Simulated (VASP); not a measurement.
# A slab model of a single sheet of CdI2, part 3 of 3

Wanted: how a single sheet of CdI2 relaxes, and what it costs to take an electron out.

VASP 6.6.1; PBEsol; plane waves and PAW (I, Cd).

So far. Step 2 (Relaxing the slab): The run ended after 5 ionic steps, 0.023 eV below its first step, once the forces on the free atoms met EDIFFG = -0.03. Step 3 (Potential and states of the slab): The vacuum level lies 6.48 eV above the highest filled level at the upper face; both faces agree, as the slab has next to no dipole.

**4. Tunnelling image, filled states within 1 eV (continued)**

Partial charge density in the ca plane at fractional y = 0.000, with atoms of Cd within 0.2 Å of it. It is the smooth field of the valence electrons, not physical close to the nuclei.

Ten even steps from '0' (0.00 Å⁻³) to '9' (0.17 Å⁻³), each cell a mean:
```
00000000000000000000167300000000000000000000
00000000000000000000011100000000000000000000
00000000000000001221100012211000000000000000
00000000000000012443100124431000000000000000
00000000000000013554200135542100000000000000
00000000000000013454200135542100000000000000
00000000000000012332100023321000000000000000
00000000000000000111000001110000000000000000
00000000000000000000134200000000000000000000
00000000000000000000179300000000000000000000
```
Columns run along c (18.4 Å), rows up along a (4.3 Å). Atoms in or near the plane, at fractional coordinates: Cd at (0.50, 0.00).

Shared out to the nearest atoms, the partial charge density (by size) has 92 % on I; its largest share on one atom is 46 % (I2), and it takes 2 of the 3 atoms to pass 80 %.

Between its 5th and 95th percentile the partial density varies by a factor of 9.2, which sets the contrast of the image.

**5. Tunnelling image, empty states within 1 eV**

A partial density over this window, at constant height above the top atom, is the Tersoff-Hamann picture of a tunnelling image.

INCAR

```
SYSTEM = CdI2
PREC = Normal
ENCUT = 300
EDIFF = 1E-05
NELM = 120
ISMEAR = 0
SIGMA = 0.05
LREAL = .FALSE.
ALGO = Fast
GGA = PS
NBANDS = 26
LWAVE = .FALSE.
LCHARG = .FALSE.
ISTART = 1
LPARD = .TRUE.
NBMOD = -2
EINT = -1.046 -0.026
LSEPB = .FALSE.
LSEPK = .FALSE.
```

POSCAR

```
CdI2
1.0
    4.3463284610      0.0000000000      0.0000000000
   -2.1731642310      3.7640308610      0.0000000000
    0.0000000000      0.0000000000     18.4438929012
I Cd
2 1
Direct
    0.3333333330      0.6666666670      0.5895768949
    0.6666666670      0.3333333330      0.4104000062
    0.0000000000      0.0000000000      0.5000037559
```

KPOINTS

```
Automatic mesh
0
Gamma
6 6 1
0 0 0
```

Potentials, in the order of the species: I and Cd (PBE family, release 64).

The run starts from files that an earlier step left in the folder.

Command:

```bash
mpirun -np 2 vasp_std
```

The log of the run:

```text
 LDA part: xc-table for (Slater+PW92), standard interpolation
 found WAVECAR, reading the header
 POSCAR, INCAR and KPOINTS ok, starting setup
 FFT: planning ... GRIDC
 FFT: planning ... GRID_SOFT
 FFT: planning ... GRID
 reading WAVECAR
 the WAVECAR file was read successfully
Calculating partial charge density.
NDMOD =  -2
Energy range energy from INCAR:   -1.046  -0.026
No KPOINTS given: use all of them.

NBMOD is set to  -2
Selected energy range (EINT)   -1.0460  -0.0260
Selected all k-points to calculate charge density.
k-point no.    1; bands inside the range    1
  14
k-point no.    2; bands inside the range    1
  14
k-point no.    3; bands inside the range    1
  14
k-point no.    4; bands inside the range    1
  14
k-point no.    5; bands inside the range    1
  14
k-point no.    6; bands inside the range    1
  14
k-point no.    7; bands inside the range    1
  14
Finished calculating partial charge density.
VASP will stop now.

[... 3 parts as in an earlier step ...]
```

Run time: 1.6 s. Hardware: 2 MPI ranks of AMD EPYC 7R43, shared host; 2.1 s of CPU time.

Parts of OUTCAR (step 5):

```text
   NELECT =      26.0000    total number of electrons

[... 8 parts as in an earlier step ...]

[... 2 further parts left out ...]
```

Local density of states in the window along a and b. Constant height, 2.5 Å above the top atom.

Values in units of 1e-4 e/Å³, 12 rows by 16 columns, each cell a mean:
```
3.3 3.5 3.9 4.4 5.0 5.5 5.8 6.0 5.9 5.7 5.3 4.8 4.2 3.7 3.4 3.2
3.6 4.1 4.7 5.3 5.8 6.1 6.3 6.3 6.2 5.9 5.4 4.8 4.2 3.7 3.4 3.4
4.3 4.9 5.5 5.9 6.2 6.4 6.4 6.4 6.2 5.9 5.4 4.8 4.2 3.8 3.6 3.8
4.9 5.5 6.0 6.3 6.4 6.4 6.4 6.4 6.2 5.8 5.3 4.6 4.1 3.8 3.9 4.3
5.5 6.0 6.3 6.4 6.4 6.4 6.4 6.4 6.1 5.6 5.0 4.4 4.0 4.0 4.3 4.8
5.7 6.1 6.3 6.3 6.3 6.3 6.3 6.1 5.6 5.1 4.5 4.0 3.9 4.1 4.5 5.1
5.6 5.9 6.0 6.1 6.0 6.0 5.8 5.4 4.9 4.4 4.0 3.8 3.8 4.1 4.6 5.2
5.2 5.4 5.4 5.4 5.4 5.2 5.0 4.6 4.2 3.9 3.7 3.6 3.8 4.1 4.5 4.9
4.6 4.6 4.6 4.6 4.5 4.4 4.2 4.0 3.8 3.7 3.7 3.7 3.9 4.0 4.2 4.4
3.9 3.9 3.9 3.9 3.9 3.9 3.9 4.0 4.0 4.0 4.0 4.0 3.9 3.9 3.9 3.9
3.4 3.4 3.4 3.6 3.8 4.0 4.3 4.5 4.6 4.6 4.5 4.3 4.0 3.8 3.6 3.5
3.2 3.2 3.5 3.8 4.2 4.6 5.0 5.3 5.3 5.2 5.0 4.6 4.1 3.7 3.4 3.2
```
Columns: along a (fractional) from 0 to 0.972; rows upwards: along b (fractional) from 0 to 0.972.

Partial charge density in the ca plane at fractional y = 0.000, with atoms of Cd within 0.2 Å of it. It is the smooth field of the valence electrons, not physical close to the nuclei.

Ten even steps from '0' (-9.75 × 1e-2 Å⁻³) to '9' (8.23 × 1e-2 Å⁻³), each cell a mean:
```
55555555555555555568953897555555555555555555
55555555555555555567999986555555555555555555
55555555555555555556788765555555555555555555
55555555555555556666566656666555555555555555
55555555555555566776555566776555555555555555
55555555555555566776555556766555555555555555
55555555555555556665677665665555555555555555
55555555555555555556899976555555555555555555
55555555555555555568987997555555555555555555
55555555555555555569920697655555555555555555
```
Columns run along c (18.4 Å), rows up along a (4.3 Å). Atoms in or near the plane, at fractional coordinates: Cd at (0.50, 0.00).

Shared out to the nearest atoms, the partial charge density (by size) has 54 % on I; its largest share on one atom is 46 % (Cd3), and it takes 3 of the 3 atoms to pass 80 %.

Between its 5th and 95th percentile the partial density varies by a factor of 1.9, which sets the contrast of the image.

**6. Putting the energies together**

This step: slab, PBEsol; plane waves and PAW (VASP 6.6.1).

This step runs nothing: it gathers the runs above.

This step gave:

| Quantity | Value |
| --- | --- |
| ionisation potential at the upper face | 6.481 eV |

**7. Summary of results**

- ionisation potential of the slab: 6.48 eV

In words: The ionisation potential is 6.48 eV at both faces. The atom that ends on top (I) moved inwards by 0.07 Å, counted from the mean of all atoms. Semilocal band edges put the ionisation potential too low and the gap too small. Spin-orbit coupling is left out, which matters for the heavy elements here. The cell in the plane was kept as given and was not relaxed here. The slab has a gap, so the level below the vacuum is counted from the highest filled level.

[Lines on the potential files, build, host, timing and source positions are cut from VASP's logs without a mark.]

[Logs are printed without paths, hosts, clocks, repeated set-up lines and the standing remarks that a program may print on its own settings, such as how far it seeks lower states.]

[Hosts, paths, dates, database ids (printed as entryN), source tags and the programs' standing remarks are cut or masked in the printed files.]

[In band tables of VASP the shares of atoms and orbitals are scaled to a sum of 1 inside the atoms' spheres.]

[Runs that stopped without an error message from VASP are left out.]
